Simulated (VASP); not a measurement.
# Si (P6/mmm) in VASP: notebook

Runs on Si. Level: PBE. Tasks: relaxation of shape and atoms at fixed volume.

All numbers are computed with VASP 6.6.1; they aren't measurements. Logs are shortened: lines on timing, memory, paths and dates and some standing lists are left out, and cuts for length are marked.

## 1. The cell of the first run

Symmetry: P6/mmm, No. 191, hexagonal system. The conventional cell has a = 2.668 Å, b = 2.668 Å, c = 2.522 Å, α = 90.00°, β = 90.00°, γ = 120.00°. Si (site symmetry 6/mmm) has 8 Si at 2.52 to 2.67 Å within 3.3 Å.

## 2. Relaxation of shape and atoms at fixed volume, PBE (volume scaled by 1.03)

Input file INCAR:

```
PREC = Accurate ; ENCUT = 500
EDIFF = 1E-7 ; ISMEAR = 0
SIGMA = 0.1 ; LREAL = F
LASPH = T ; NELM = 120
ALGO = Normal ; ISIF = 4
LWAVE = F ; LCHARG = F
GGA = PE ; IBRION = 2
NSW = 50 ; EDIFFG = -0.01
GGA_COMPAT = F ; NELMIN = 4
```

Input file KPOINTS:

```
regular mesh
0
Gamma
  18 18 16
```

Input file POSCAR:

```
Si
1.0
    2.6682766713      0.0000000000      0.0000000000
   -1.3341383357      2.3107953817      0.0000000000
    0.0000000000      0.0000000000      2.5216320336
Si
1
Direct
    0.0000000000      0.0000000000      0.0000000000
```

Potentials or basis: VASP PAW PBE potentials, release 64 (Si).

Command:

```
$ cat potpaw_PBE.64/Si/POTCAR > POTCAR
$ mpirun -np 1 vasp_std > vasp.out
```

OUTCAR:

```text
PREC = Accurate
   ENCUT = 500
   EDIFF = 1E-7
   ISMEAR = 0
   LREAL = F
   LASPH = T
   NELM = 120
   ISIF = 4
   GGA = PE
   IBRION = 2
   NSW = 50
   EDIFFG = -0.01
   NELMIN = 4

 ion  position               nearest neighbor table
   1  0.000  0.000  0.000-

  LATTYP: Found a hexagonal cell.
 ALAT       =     2.6682766713
 C/A-ratio  =     0.9450414422

  Lattice vectors:

 A1 = (   2.6682766713,   0.0000000000,   0.0000000000)
 A2 = (  -1.3341383357,   2.3107953817,   0.0000000000)
 A3 = (   0.0000000000,   0.0000000000,   2.5216320336)

Analysis of symmetry for initial positions (statically):
=====================================================================
 Subroutine PRICEL returns:
 Original cell was already a primitive cell.

 Routine SETGRP: Setting up the symmetry group for a
 hexagonal supercell.

 Subroutine GETGRP returns: Found 24 space group operations
 (whereof 24 operations were pure point group operations)
 out of a pool of 24 trial point group operations.

The static configuration has the point symmetry D_6h.

Analysis of symmetry for dynamics (positions and initial velocities):
=====================================================================
 Subroutine PRICEL returns:
 Original cell was already a primitive cell.

 Routine SETGRP: Setting up the symmetry group for a
 hexagonal supercell.

 Subroutine GETGRP returns: Found 24 space group operations
 (whereof 24 operations were pure point group operations)
 out of a pool of 24 trial point group operations.

The dynamic configuration has the point symmetry D_6h.

 Subroutine INISYM returns: Found 24 space group operations
 (whereof 24 operations are pure point group operations),
 and found     1 'primitive' translations

----------------------------------------------------------------------------------------

                                     Primitive cell

  volume of cell :      15.5480

  direct lattice vectors                    reciprocal lattice vectors
     2.668276671  0.000000000  0.000000000     0.374773730  0.216375714  0.000000000
    -1.334138336  2.310795382  0.000000000     0.000000000  0.432751427  0.000000000
     0.000000000  0.000000000  2.521632034     0.000000000  0.000000000  0.396568566

  length of vectors
     2.668276671  2.668276671  2.521632034     0.432751427  0.432751427  0.396568566

  position of ions in fractional coordinates (direct lattice)
     0.000000000  0.000000000  0.000000000

  ion indices of the primitive-cell ions
   primitive index   ion index
                 1           1

----------------------------------------------------------------------------------------

 KPOINTS: regular mesh

Automatic generation of k-mesh.
 Grid dimensions read from file:
 generate k-points for:   18   18   16

 Generating k-lattice:

  Cartesian coordinates                     Fractional coordinates (reciprocal lattice)
     0.020820763  0.012020873  0.000000000     0.055555556  0.000000000  0.000000000
     0.000000000  0.024041746  0.000000000     0.000000000  0.055555556  0.000000000
     0.000000000  0.000000000  0.024785535     0.000000000  0.000000000  0.062500000

  Length of vectors
     0.024041746  0.024041746  0.024785535

  Shift w.r.t. Gamma in fractional coordinates (k-lattice)
     0.000000000  0.000000000  0.000000000

 Subroutine IBZKPT returns following result:
[... 38 lines left out ...]
   NGXF,Y,Z  is equivalent  to a cutoff of  24.92, 24.92, 23.73 a.u.
 SYSTEM =  unknown system
   PREC   = accura    normal or accurate (medium, high low for compatibility)
   ISTART =      0    job   : 0-new  1-cont  2-samecut
   ICHARG =      2    charge: 1-file 2-atom 10-const
   ISPIN  =      1    spin polarized calculation?
   LNONCOLLINEAR =      F non collinear calculations
   LSORBIT =      F    spin-orbit coupling
   LASPH  =      T    aspherical Exc in radial PAW
   ENCUT  =  500.0 eV  36.75 Ry    6.06 a.u.   4.86  4.86  4.60*2*pi/ulx,y,z
   NELM   =    120;   NELMIN=  4; NELMDL= -5     # of ELM steps
   EDIFF  = 0.1E-06   stopping-criterion for ELM
   LREAL  =      F    real-space projection
   EDIFFG = -.1E-01   stopping-criterion for IOM
   NSW    =     50    number of steps for IOM
   IBRION =      2    ionic relax: 0-MD 1-quasi-New 2-CG
   NFREE  =      1    steps in history (QN), initial steepest desc. (CG)
   ISIF   =      4    stress and relaxation
   ISYM   =      2    0-nonsym 1-usesym 2-fastsym
   POTIM  = 0.5000    time-step for ionic-motion
   TEBEG  =    0.0;   TEEND  =   0.0 temperature during run
   PSTRESS=    0.0 pullay stress
   NELECT =       4.0000    total number of electrons
   NUPDOWN=      -1.0000    fix difference up-down
   EMIN   =  10.00;   EMAX   =-10.00  energy-range for DOS
   EFERMI =   0.00;   METHOD = LEGACY
   ISMEAR =     0;   SIGMA  =   0.10  broadening in eV -4-tet -1-fermi 0-gaus
   EFERMI_NEDOS =   21; number of points for ismear=-14 and -15
   IALGO  =     38    algorithm
   IMIX   =      4    mixing-type and parameters
     AMIX     =   0.40;   BMIX     =  1.00
     AMIX_MAG =   1.60;   BMIX_MAG =  1.00
  volume/ion in A,a.u.               =      15.55       104.92
  Fermi-wavevector in a.u.,A,eV,Ry     =   1.041206  1.967595 14.750221  1.084111
  Thomas-Fermi vector in A             =   2.175817
   LORBIT       =      0    0 simple, 1 ext, 2 COOP (PROOUT), +10 PAW based schemes
   GGA     = PE    functional components
   LHFCALC =     F    Hartree Fock is set to
   AEXX    =    0.0000 exact exchange contribution
   IVDW    =     0    specifies the selected vdW correction
   LEPSILON=     F    determine dielectric tensor
   LRPA    =     F    only Hartree local field effects (RPA)
 conjugate gradient relaxation of ions
 non-spin polarized calculation
 Gauss-broadening in eV      SIGMA  =   0.10
  energy-cutoff  :      500.00
  volume of cell :       15.55
 maximum number of plane-waves:       405
 NGX is ok and might be reduce to    20
   NGX =  9   NGY =  9   NGZ =  9

--------------------------------------- Ionic step        1  -------------------------------------------

 number of electron       3.9999999 magnetization

 Free energy of the ion-electron system (eV)
  ---------------------------------------------------
  ext. energy  EPLUGINS =         0.00000000
  ---------------------------------------------------
  free energy    TOTEN  =        -5.11235260 eV

  energy without entropy =       -5.11022430  energy(sigma->0) =       -5.11128845

------------------------ aborting loop because EDIFF is reached ----------------------------------------

  FORCE on cell =-STRESS in cart. coord.  units (eV):
  Direction    XX          YY          ZZ          XY          YZ          ZX
  --------------------------------------------------------------------------------------
  -------------------------------------------------------------------------------------
  Total       -0.2733731     -0.2733731     -0.3247584      0.0000000      0.0000000      0.0000000
  in kB      -28.1703494    -28.1703494    -33.4654726      0.0000000      0.0000000      0.0000000
  external PRESSURE =     -29.9353905 kB  Pullay stress =       0.0000000 kB

 VOLUME and BASIS-vectors are now :
 -----------------------------------------------------------------------------
  energy-cutoff  :      500.00
  volume of cell :       15.55
      direct lattice vectors                 reciprocal lattice vectors
     2.668276671  0.000000000  0.000000000     0.374773730  0.216375714  0.000000000
    -1.334138336  2.310795382  0.000000000     0.000000000  0.432751427  0.000000000
     0.000000000  0.000000000  2.521632034     0.000000000  0.000000000  0.396568566

 POSITION                                       TOTAL-FORCE (eV/Angst)
 -----------------------------------------------------------------------------------
      0.00000      0.00000      0.00000         0.000000      0.000000      0.000000
 -----------------------------------------------------------------------------------
    total drift:                               -0.000000     -0.000000      0.000000

  FREE ENERGIE OF THE ION-ELECTRON SYSTEM (eV)
  ---------------------------------------------------
  free  energy   TOTEN  =        -5.1123526006 eV

  energy  without entropy=       -5.1102243002  energy(sigma->0) =       -5.11128845

--------------------------------------- Ionic step        2  -------------------------------------------

 number of electron       3.9999999 magnetization

 Free energy of the ion-electron system (eV)
  ---------------------------------------------------
  ext. energy  EPLUGINS =         0.00000000
  ---------------------------------------------------
  free energy    TOTEN  =        -5.11240386 eV

  energy without entropy =       -5.11029981  energy(sigma->0) =       -5.11135184

 E-fermi :   8.9983     XC(G=0): -10.8339

 val. band max:        8.9897837509   @ k =   0.2222   0.1667   0.2500
 cond. band min:       9.0209389937   @ k =   0.2778  -0.0000   0.2500
 fundamental gap:      0.0311552428
 Fermi energy:         8.9983263163

 k-point     1 :       0.0000    0.0000    0.0000
  band No.  band energies     occupation
      1      -4.6757      2.00000
      2      16.3963      0.00000
      3      16.5124      0.00000
      4      18.7446      0.00000
      5      18.7446      0.00000
      6      21.0256      0.00000
[... 199 lines left out ...]
 k-point    24 :       0.3889    0.1111    0.0000
  band No.  band energies     occupation
      1       0.7673      2.00000
      2       3.8371      2.00000
      3      10.8393      0.00000
      4      18.7774      0.00000
      5      20.7784      0.00000
      6      24.5014      0.00000

 [... further k-points ...]
[... 5 lines left out ...]
  --------------------------------------------------------------------------------------
  -------------------------------------------------------------------------------------
  Total       -0.2859518     -0.2859518     -0.2911033      0.0000000      0.0000000     -0.0000000
  in kB      -29.4665552    -29.4665552    -29.9974023      0.0000000      0.0000000     -0.0000000
  external PRESSURE =     -29.6435043 kB  Pullay stress =       0.0000000 kB

 VOLUME and BASIS-vectors are now :
 -----------------------------------------------------------------------------
  energy-cutoff  :      500.00
  volume of cell :       15.55
      direct lattice vectors                 reciprocal lattice vectors
     2.670483352  0.000000000  0.000000000     0.374464046  0.216196918  0.000000000
    -1.335241676  2.312706424  0.000000000    -0.000000000  0.432393835 -0.000000000
    -0.000000000  0.000000000  2.517466392     0.000000000 -0.000000000  0.397224767

 POSITION                                       TOTAL-FORCE (eV/Angst)
 -----------------------------------------------------------------------------------
      0.00000      0.00000      0.00000         0.000000      0.000000      0.000000
 -----------------------------------------------------------------------------------
    total drift:                                0.000000     -0.000000      0.000000

  FREE ENERGIE OF THE ION-ELECTRON SYSTEM (eV)
  ---------------------------------------------------
  free  energy   TOTEN  =        -5.1124038588 eV

  energy  without entropy=       -5.1102998145  energy(sigma->0) =       -5.11135184

 reached required accuracy - stopping structural energy minimisation
```

Wall time 30 s (1 thread of Intel Xeon 8259CL, shared host); peak memory 0.14 GiB.

Results:

```
Free energy               : -5.1124 eV
Energy gained by relaxing : 0.1 meV/atom
Ionic steps               : 2
Pressure after relaxing   : -3.0 GPa
Band gap on the k mesh    : zero (band 2 reaches 16.40 eV, above the bottom of band 3 at 4.66 eV)
```

Final structure:
```yaml
crystal:
  lattice:
    - [2.67048, 0.00000, 0.00000]
    - [-1.33524, 2.31271, 0.00000]
    - [0.00000, 0.00000, 2.51747]
  atoms:
    - { symbol: Si, position: [0.00000, 0.00000, 0.00000] }
```

Levels at points of the mesh, in eV from the Fermi level:
| k point | band 1 | band 2 | band 3 | band 4 | band 5 |
| --- | --- | --- | --- | --- | --- |
| (0.00, 0.00, 0.00) | -13.67 | 7.40 | 7.51 | 9.75 | 9.75 |
| (0.50, 0.00, 0.00) | -7.52 | -6.49 | 4.87 | 6.44 | 12.04 |
| (0.00, 0.00, 0.50) | -9.08 | -6.87 | 13.06 | 13.06 | 14.63 |
| (0.50, 0.00, 0.50) | -2.86 | -2.15 | -2.06 | 1.66 | 8.26 |

## 3. Relaxation of shape and atoms at fixed volume, PBE (volume scaled by 1.06)

Input file INCAR:

```
ALGO     = Normal         # electronic algorithm
EDIFF    = 1E-7           # SCF threshold, eV
EDIFFG   = -0.01          # ionic threshold
ENCUT    = 500            # plane-wave cutoff, eV
GGA      = PE             # functional
GGA_COMPAT= F            
IBRION   = 2              # ionic algorithm
ISIF     = 4              # what is computed and relaxed
ISMEAR   = 0              # smearing method
LASPH    = T              # aspherical terms in the spheres
LCHARG   = F              # write CHGCAR
LREAL    = F              # projectors in reciprocal space
LWAVE    = F              # write WAVECAR
NELM     = 120            # most SCF steps
NELMIN   = 4            
NSW      = 50             # ionic steps
PREC     = Accurate       # precision mode
SIGMA    = 0.1            # smearing width, eV
```

Input file KPOINTS:

```
k-points
0
Gamma
  18 18 16
```

Input file POSCAR:

```
Si
1.0
    2.6964332693      0.0000000000      0.0000000000
   -1.3482166347      2.3351797108      0.0000000000
    0.0000000000      0.0000000000      2.5411641394
Si
1
Direct
    0.0000000000      0.0000000000      0.0000000000
```

Potentials or basis: VASP PAW PBE potentials, release 64 (Si).

Command:

```
$ cat potpaw_PBE.64/Si/POTCAR > POTCAR
$ mpirun -np 1 vasp_std > vasp.out
```

Wall time 37 s (1 thread of Intel Xeon 8259CL, shared host); peak memory 0.14 GiB.

The run converged. Its results:

```yaml
Free_energy: -5.1005 eV
Energy_gained_by_relaxing: 0.0 meV/atom
Ionic_steps: 2
Pressure_after_relaxing: -5.4 GPa
Band_gap_on_the_k_mesh: zero (band 2 reaches 16.04 eV, above the bottom of band 3 at 4.44 eV)
```

Final structure:
```
CELL_PARAMETERS angstrom
2.69841 0.00000 0.00000
-1.34921 2.33689 0.00000
0.00000 0.00000 2.53744
ATOMIC_POSITIONS crystal
Si 0.00000 0.00000 0.00000
```

Levels at points of the mesh, in eV from the Fermi level:
```
           k point  band 1  band 2  band 3  band 4  band 5  band 6
(0.00, 0.00, 0.00)  -13.43    7.39    7.40    9.41    9.41   11.89
(0.50, 0.00, 0.00)   -7.47   -6.32    4.71    6.39   11.73   14.64
(0.00, 0.00, 0.50)   -8.94   -6.69   12.61   12.61   14.46   14.46
(0.50, 0.00, 0.50)   -2.77   -2.24   -2.03    1.77    8.01   11.58
```
